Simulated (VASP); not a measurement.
# Ti3InC (P4/mmm) in VASP: further runs

Runs on Ti3InC. Level: PBEsol. Tasks: single point.

All numbers are computed with VASP 6.6.1; they aren't measurements. Logs are shortened: lines on timing, memory, paths and dates and some standing lists are left out, and cuts for length are marked.

## Step 1: The cell of the first run

It takes space group P4/mmm (No. 123, tetragonal). The conventional cell has a = 4.578 Å, b = 4.578 Å, c = 3.816 Å, α = 90.00°, β = 90.00°, γ = 90.00°. Within 2.5 Å of Ti (site symmetry 4/mmm) lie 2 C at 1.91 Å. Ti (site symmetry mmm) has 2 C at 2.29 Å and 4 Ti at 2.98 Å and 4 In at 2.98 Å within 3.0 Å. In (site symmetry 4/mmm) has 12 Ti at 2.98 to 3.24 Å and 8 C at 3.76 Å and 2 In at 3.82 Å within 3.9 Å. Within 2.5 Å of C (site symmetry 4/mmm) lie 6 Ti at 1.91 to 2.29 Å.

## Step 2: Single point, PBEsol (15.99 Å³/atom)

Contents of INCAR:

```
SYSTEM = Ti3InC
PREC = Accurate
ENCUT = 520
EDIFF = 1E-6
ISMEAR = 0
SIGMA = 0.15
LREAL = .FALSE.
LASPH = .TRUE.
NELM = 100
ALGO = Normal
ISIF = 2
LWAVE = .FALSE.
LCHARG = .FALSE.
GGA = PS
NBANDS = 34
```

Contents of KPOINTS:

```
regular mesh
0
G
  10 10 10
  0 0 0
```

Contents of POSCAR:

```
Ti3InC
1.0
    4.5775100578      0.0000000000      0.0000000000
    0.0000000000      4.5775100578      0.0000000000
    0.0000000000      0.0000000000      3.8158123842
Ti In C
3 1 1
Direct
    0.5000000000      0.5000000000      0.0000000000
    0.5000000000      0.0000000000      0.5000000000
    0.0000000000      0.5000000000      0.5000000000
    0.0000000000      0.0000000000      0.0000000000
    0.5000000000      0.5000000000      0.5000000000
```

Potentials or basis: VASP PAW PBE potentials, release 64 (Ti_sv, In_d, C).

The run is started by

```
$ cat potpaw_PBE.64/Ti_sv/POTCAR potpaw_PBE.64/In_d/POTCAR potpaw_PBE.64/C/POTCAR > POTCAR
$ mpirun -np 1 vasp_std > vasp.out
```

OUTCAR:

```text
SYSTEM = Ti3InC
   PREC = Accurate
   ENCUT = 520
   EDIFF = 1E-6
   ISMEAR = 0
   LREAL = .FALSE.
   LASPH = .TRUE.
   NELM = 100
   ISIF = 2
   GGA = PS

 ion  position               nearest neighbor table
   1  0.500  0.500  0.000-   5 1.91   5 1.91   4 3.24   4 3.24   4 3.24   4 3.24
   2  0.500  0.000  0.500-   5 2.29   5 2.29   4 2.98   4 2.98   4 2.98   4 2.98
   3  0.000  0.500  0.500-   5 2.29   5 2.29   4 2.98   4 2.98   4 2.98   4 2.98
   4  0.000  0.000  0.000-   2 2.98   3 2.98   2 2.98   3 2.98   3 2.98   3 2.98   2 2.98   2 2.98
                             1 3.24   1 3.24   1 3.24   1 3.24
   5  0.500  0.500  0.500-   1 1.91   1 1.91   3 2.29   2 2.29   2 2.29   3 2.29

  LATTYP: Found a simple tetragonal cell.
 ALAT       =     4.5775100578
 C/A-ratio  =     0.8336000000

  Lattice vectors:

 A1 = (   4.5775100578,   0.0000000000,   0.0000000000)
 A2 = (   0.0000000000,   4.5775100578,   0.0000000000)
 A3 = (   0.0000000000,   0.0000000000,   3.8158123842)

Analysis of symmetry for initial positions (statically):
=====================================================================
 Subroutine PRICEL returns:
 Original cell was already a primitive cell.

 Routine SETGRP: Setting up the symmetry group for a
 simple tetragonal supercell.

 Subroutine GETGRP returns: Found 16 space group operations
 (whereof 16 operations were pure point group operations)
 out of a pool of 16 trial point group operations.

The static configuration has the point symmetry D_4h.

Analysis of symmetry for dynamics (positions and initial velocities):
=====================================================================
 Subroutine PRICEL returns:
 Original cell was already a primitive cell.

 Routine SETGRP: Setting up the symmetry group for a
 simple tetragonal supercell.

 Subroutine GETGRP returns: Found 16 space group operations
 (whereof 16 operations were pure point group operations)
 out of a pool of 16 trial point group operations.

The dynamic configuration has the point symmetry D_4h.

 Subroutine INISYM returns: Found 16 space group operations
 (whereof 16 operations are pure point group operations),
 and found     1 'primitive' translations

----------------------------------------------------------------------------------------

                                     Primitive cell

  volume of cell :      79.9550

  direct lattice vectors                    reciprocal lattice vectors
     4.577510058  0.000000000  0.000000000     0.218459378  0.000000000  0.000000000
[... 82 lines left out ...]
 SYSTEM =  Ti3InC
   PREC   = accura    normal or accurate (medium, high low for compatibility)
   ISTART =      0    job   : 0-new  1-cont  2-samecut
   ICHARG =      2    charge: 1-file 2-atom 10-const
   ISPIN  =      1    spin polarized calculation?
   LNONCOLLINEAR =      F non collinear calculations
   LSORBIT =      F    spin-orbit coupling
   LASPH  =      T    aspherical Exc in radial PAW
   ENCUT  =  520.0 eV  38.22 Ry    6.18 a.u.   8.51  8.51  7.09*2*pi/ulx,y,z
   NELM   =    100;   NELMIN=  2; NELMDL= -5     # of ELM steps
   EDIFF  = 0.1E-05   stopping-criterion for ELM
   LREAL  =      F    real-space projection
[... 7 lines left out ...]
   TEBEG  =    0.0;   TEEND  =   0.0 temperature during run
   PSTRESS=    0.0 pullay stress
   NELECT =      53.0000    total number of electrons
   NUPDOWN=      -1.0000    fix difference up-down
   EMIN   =  10.00;   EMAX   =-10.00  energy-range for DOS
   EFERMI =   0.00;   METHOD = LEGACY
   ISMEAR =     0;   SIGMA  =   0.15  broadening in eV -4-tet -1-fermi 0-gaus
   EFERMI_NEDOS =   21; number of points for ismear=-14 and -15
   IALGO  =     38    algorithm
   IMIX   =      4    mixing-type and parameters
     AMIX     =   0.40;   BMIX     =  1.00
     AMIX_MAG =   1.60;   BMIX_MAG =  1.00
  volume/ion in A,a.u.               =      15.99       107.91
  Fermi-wavevector in a.u.,A,eV,Ry     =   1.427419  2.697431 27.722224  2.037526
  Thomas-Fermi vector in A             =   2.547591
   LORBIT       =      0    0 simple, 1 ext, 2 COOP (PROOUT), +10 PAW based schemes
   GGA     = PS    functional components
   LHFCALC =     F    Hartree Fock is set to
   AEXX    =    0.0000 exact exchange contribution
   IVDW    =     0    specifies the selected vdW correction
   LEPSILON=     F    determine dielectric tensor
   LRPA    =     F    only Hartree local field effects (RPA)
 non-spin polarized calculation
 Gauss-broadening in eV      SIGMA  =   0.15
  energy-cutoff  :      520.00
  volume of cell :       79.95
 maximum number of plane-waves:      2188
 NGX is ok and might be reduce to    36
   NGX = 17   NGY = 17   NGZ = 15

 number of electron      53.0000022 magnetization

 Free energy of the ion-electron system (eV)
  ---------------------------------------------------
  ext. energy  EPLUGINS =         0.00000000
  ---------------------------------------------------
  free energy    TOTEN  =       -39.47261065 eV

  energy without entropy =      -39.40166974  energy(sigma->0) =      -39.43714020

 E-fermi :   8.4165     XC(G=0): -11.6411

 val. band max:        8.4141665391   @ k =   0.5000   0.0000   0.4000
 cond. band min:       8.4169000774   @ k =   0.4000   0.4000   0.0000
 fundamental gap:      0.0027335384
 Fermi energy:         8.4165020114

 k-point     1 :       0.0000    0.0000    0.0000
  band No.  band energies     occupation
      1     -48.4271      2.00000
      2     -48.4007      2.00000
      3     -47.7573      2.00000
      4     -24.8958      2.00000
      5     -24.8958      2.00000
      6     -24.7837      2.00000
[... 877 lines left out ...]
     33      10.7686      0.00000
     34      10.8179      0.00000

 [... further k-points ...]
[... 5 lines left out ...]
  --------------------------------------------------------------------------------------
  -------------------------------------------------------------------------------------
  Total       -8.8264257     -8.8264257     10.2387702      0.0000000      0.0000000     -0.0000000
  in kB     -176.8682280   -176.8682280    205.1694762      0.0000000      0.0000000     -0.0000000
  external PRESSURE =     -49.5223266 kB  Pullay stress =       0.0000000 kB

 VOLUME and BASIS-vectors are now :
 -----------------------------------------------------------------------------
  energy-cutoff  :      520.00
  volume of cell :       79.95
      direct lattice vectors                 reciprocal lattice vectors
     4.577510058  0.000000000  0.000000000     0.218459378  0.000000000  0.000000000
     0.000000000  4.577510058  0.000000000     0.000000000  0.218459378  0.000000000
     0.000000000  0.000000000  3.815812384     0.000000000  0.000000000  0.262067392

 POSITION                                       TOTAL-FORCE (eV/Angst)
 -----------------------------------------------------------------------------------
      2.28876      2.28876      0.00000         0.000000      0.000000      0.000000
      2.28876      0.00000      1.90791         0.000000      0.000000      0.000000
      0.00000      2.28876      1.90791         0.000000      0.000000      0.000000
      0.00000      0.00000      0.00000         0.000000      0.000000      0.000000
      2.28876      2.28876      1.90791         0.000000      0.000000      0.000000
 -----------------------------------------------------------------------------------
    total drift:                                0.000000      0.000000      0.000000

  FREE ENERGIE OF THE ION-ELECTRON SYSTEM (eV)
  ---------------------------------------------------
  free  energy   TOTEN  =       -39.4726106515 eV

  energy  without entropy=      -39.4016697397  energy(sigma->0) =      -39.43714020
```

Wall time 11 min (1 thread of AMD EPYC, shared host); peak memory 0.38 GiB.

Results:

| Item | Value |
| --- | --- |
| Free energy | -39.4726 eV |
| Pressure | -5.0 GPa |
| Band gap on the k mesh | zero (an odd number of electrons rules out a gap without spin polarisation) |

Levels at points of the mesh, in eV from the Fermi level:
```
           k point  band 23  band 24  band 25  band 26  band 27  band 28  band 29  band 30  band 31  band 32
(0.00, 0.00, 0.00)    -1.22    -1.13    -0.81    -0.81    -0.22     1.33     1.33     1.54     1.96     1.96
(0.50, 0.00, 0.00)    -1.69    -0.98    -0.64    -0.47    -0.29     0.18     1.04     1.52     1.53     1.93
(0.50, 0.50, 0.00)    -1.90    -1.57    -0.68     0.17     0.17     0.71     0.85     0.85     1.33     1.54
(0.00, 0.00, 0.50)    -3.13    -1.62    -1.62    -0.68     0.16     0.94     0.94     1.23     1.56     1.67
(0.50, 0.00, 0.50)    -2.28    -2.15    -1.56    -0.01     0.10     0.28     0.94     1.43     1.73     1.79
(0.50, 0.50, 0.50)    -1.79    -1.21    -1.21    -0.63    -0.01     0.29     0.29     1.38     1.53     1.53
```

Caveat: the stress differs along the axes, from -18 to 21 GPa; the PAW data sets were made with another functional, which shifts forces and pressure a little; spin-orbit coupling is left out, which moves the levels of the heavy elements.

## Step 3: Single point, PBEsol (15.99 Å³/atom)

Contents of INCAR:

```
PREC = Accurate
ENCUT = 520
EDIFF = 1E-7
ISMEAR = 0
SIGMA = 0.15
LREAL = F
LASPH = T
NELM = 100
ALGO = Normal
ISIF = 2
LWAVE = F
LCHARG = F
GGA = PS
NBANDS = 34
```

Contents of KPOINTS:

```
regular mesh
0
Gamma
  10 10 10
```

POSCAR: that of step 2 with these lines changed.

```diff
@@ -2,5 +2,5 @@
 1.0
-    4.5775100578      0.0000000000      0.0000000000
-    0.0000000000      4.5775100578      0.0000000000
-    0.0000000000      0.0000000000      3.8158123842
+    4.4859351842      0.0000000000      0.0000000000
+    0.0000000000      4.4859351842      0.0000000000
+    0.0000000000      0.0000000000      3.9731927926
 Ti In C
```

Potentials or basis: VASP PAW PBE potentials, release 64 (Ti_sv, In_d, C).

The run is started by

```
$ cat potpaw_PBE.64/Ti_sv/POTCAR potpaw_PBE.64/In_d/POTCAR potpaw_PBE.64/C/POTCAR > POTCAR
$ mpirun -np 1 vasp_std > vasp.out
```

OUTCAR:

```text
PREC = Accurate
   ENCUT = 520
   EDIFF = 1E-7
   ISMEAR = 0
   LREAL = F
   LASPH = T
   NELM = 100
   ISIF = 2
   GGA = PS

 ion  position               nearest neighbor table
   1  0.500  0.500  0.000-   5 1.99   5 1.99   4 3.17   4 3.17   4 3.17   4 3.17
   2  0.500  0.000  0.500-   5 2.24   5 2.24   4 3.00   4 3.00   4 3.00   4 3.00
   3  0.000  0.500  0.500-   5 2.24   5 2.24   4 3.00   4 3.00   4 3.00   4 3.00
   4  0.000  0.000  0.000-   2 3.00   3 3.00   2 3.00   3 3.00   3 3.00   3 3.00   2 3.00   2 3.00
                             1 3.17   1 3.17   1 3.17   1 3.17
   5  0.500  0.500  0.500-   1 1.99   1 1.99   3 2.24   2 2.24   2 2.24   3 2.24

  LATTYP: Found a simple tetragonal cell.
 ALAT       =     4.4859351842
 C/A-ratio  =     0.8857000000

  Lattice vectors:

 A1 = (   4.4859351842,   0.0000000000,   0.0000000000)
 A2 = (   0.0000000000,   4.4859351842,   0.0000000000)
 A3 = (   0.0000000000,   0.0000000000,   3.9731927926)

Analysis of symmetry for initial positions (statically):
=====================================================================
 Subroutine PRICEL returns:
[... 174 lines left out ...]
  free energy    TOTEN  =       -40.09978489 eV

  energy without entropy =      -40.03765641  energy(sigma->0) =      -40.06872065

 E-fermi :   8.4998     XC(G=0): -11.6495

 val. band max:        8.4998120895   @ k =   0.4000   0.3000   0.3000
 cond. band min:       8.5046405977   @ k =   0.3000   0.3000   0.4000
 fundamental gap:      0.0048285082
 Fermi energy:         8.4998443962

 k-point     1 :       0.0000    0.0000    0.0000
  band No.  band energies     occupation
      1     -48.3879      2.00000
      2     -48.3537      2.00000
      3     -47.9339      2.00000
      4     -24.8492      2.00000
      5     -24.8492      2.00000
      6     -24.7911      2.00000
[... 877 lines left out ...]
     33      10.8479      0.00000
     34      11.0201      0.00000

 [... further k-points ...]
[... 5 lines left out ...]
  --------------------------------------------------------------------------------------
  -------------------------------------------------------------------------------------
  Total       -7.9524697     -7.9524697      4.1521938      0.0000000     -0.0000000      0.0000000
  in kB     -159.3554708   -159.3554708     83.2036866      0.0000000     -0.0000000      0.0000000
  external PRESSURE =     -78.5024183 kB  Pullay stress =       0.0000000 kB

 VOLUME and BASIS-vectors are now :
 -----------------------------------------------------------------------------
  energy-cutoff  :      520.00
  volume of cell :       79.96
      direct lattice vectors                 reciprocal lattice vectors
     4.485935184  0.000000000  0.000000000     0.222918959  0.000000000  0.000000000
     0.000000000  4.485935184  0.000000000     0.000000000  0.222918959  0.000000000
     0.000000000  0.000000000  3.973192793     0.000000000  0.000000000  0.251686755

 POSITION                                       TOTAL-FORCE (eV/Angst)
 -----------------------------------------------------------------------------------
      2.24297      2.24297      0.00000         0.000000      0.000000      0.000000
      2.24297      0.00000      1.98660         0.000000      0.000000      0.000000
      0.00000      2.24297      1.98660         0.000000      0.000000      0.000000
      0.00000      0.00000      0.00000         0.000000      0.000000      0.000000
      2.24297      2.24297      1.98660         0.000000      0.000000      0.000000
 -----------------------------------------------------------------------------------
    total drift:                                0.000000      0.000000      0.000000

  FREE ENERGIE OF THE ION-ELECTRON SYSTEM (eV)
  ---------------------------------------------------
  free  energy   TOTEN  =       -40.0997848932 eV

  energy  without entropy=      -40.0376564105  energy(sigma->0) =      -40.06872065
```

OSZICAR:

```text
N       E                     dE             d eps       ncg     rms          rms(c)
DAV:   1     0.652421294142E+03    0.65242E+03   -0.26120E+04  8576   0.199E+03
DAV:   2     0.413972207854E+02   -0.61102E+03   -0.60008E+03  8574   0.565E+02
DAV:   3    -0.405037534567E+02   -0.81901E+02   -0.80387E+02 13174   0.190E+02
DAV:   4    -0.494120581709E+02   -0.89083E+01   -0.88137E+01 13744   0.546E+01
DAV:   5    -0.500127589110E+02   -0.60070E+00   -0.60021E+00 12734   0.122E+01    0.230E+01
DAV:   6    -0.406200710564E+02    0.93927E+01   -0.74471E+01 12126   0.554E+01    0.836E+00
DAV:   7    -0.415325530434E+02   -0.91248E+00   -0.27619E+01 13042   0.254E+01    0.114E+01
DAV:   8    -0.401381823545E+02    0.13944E+01   -0.12179E+01 11656   0.141E+01    0.358E+00
DAV:   9    -0.400987263468E+02    0.39456E-01   -0.49465E-01 12078   0.442E+00    0.148E+00
DAV:  10    -0.400980066640E+02    0.71968E-03   -0.49679E-02 13316   0.147E+00    0.689E-01
DAV:  11    -0.400995766540E+02   -0.15700E-02   -0.88917E-03 11472   0.643E-01    0.153E-01
DAV:  12    -0.400997548989E+02   -0.17824E-03   -0.14634E-03 12830   0.223E-01    0.617E-02
DAV:  13    -0.400997976944E+02   -0.42796E-04   -0.14898E-04 11676   0.964E-02    0.318E-02
DAV:  14    -0.400997837468E+02    0.13948E-04   -0.35326E-05 12252   0.348E-02    0.869E-03
DAV:  15    -0.400997848623E+02   -0.11155E-05   -0.37585E-06 12078   0.131E-02    0.244E-03
DAV:  16    -0.400997848932E+02   -0.30878E-07   -0.61366E-07  9712   0.478E-03
   1 F= -.40099785E+02 E0= -.40068721E+02  d E =-.621285E-01
```

Wall time 14 min (1 thread of AMD EPYC, shared host); peak memory 0.39 GiB.

What came out:

```yaml
Free_energy: -40.0998 eV
Pressure: -7.9 GPa
Band_gap_on_the_k_mesh: zero (an odd number of electrons rules out a gap without spin polarisation)
```

Stress tensor (GPa, compression positive):
```
-15.94   0.00   0.00
  0.00 -15.94   0.00
  0.00   0.00   8.32
```

Levels at points of the mesh, in eV from the Fermi level:
| k point | band 23 | band 24 | band 25 | band 26 | band 27 | band 28 | band 29 | band 30 | band 31 | band 32 |
| --- | --- | --- | --- | --- | --- | --- | --- | --- | --- | --- |
| (0.00, 0.00, 0.00) | -1.24 | -1.20 | -1.02 | -1.02 | -0.93 | 1.28 | 1.28 | 1.63 | 1.78 | 2.09 |
| (0.50, 0.00, 0.00) | -1.64 | -1.58 | -0.85 | -0.82 | -0.30 | 0.26 | 0.93 | 1.40 | 1.49 | 1.69 |
| (0.50, 0.50, 0.00) | -2.02 | -2.02 | -1.02 | 0.19 | 0.19 | 0.59 | 0.59 | 0.84 | 1.23 | 1.54 |
| (0.00, 0.00, 0.50) | -2.94 | -1.62 | -1.62 | -0.80 | -0.02 | 1.01 | 1.01 | 1.07 | 1.16 | 1.70 |
| (0.50, 0.00, 0.50) | -2.26 | -2.18 | -1.58 | 0.05 | 0.10 | 0.22 | 0.96 | 1.01 | 1.62 | 1.74 |
| (0.50, 0.50, 0.50) | -1.77 | -1.39 | -1.39 | -0.35 | 0.07 | 0.26 | 0.26 | 1.10 | 1.10 | 1.45 |

Caveat: the stress differs along the axes, from -16 to 8 GPa; the PAW data sets were made with another functional, which shifts forces and pressure a little; spin-orbit coupling is left out, which moves the levels of the heavy elements.

(Part 1 of 2 ends here.)
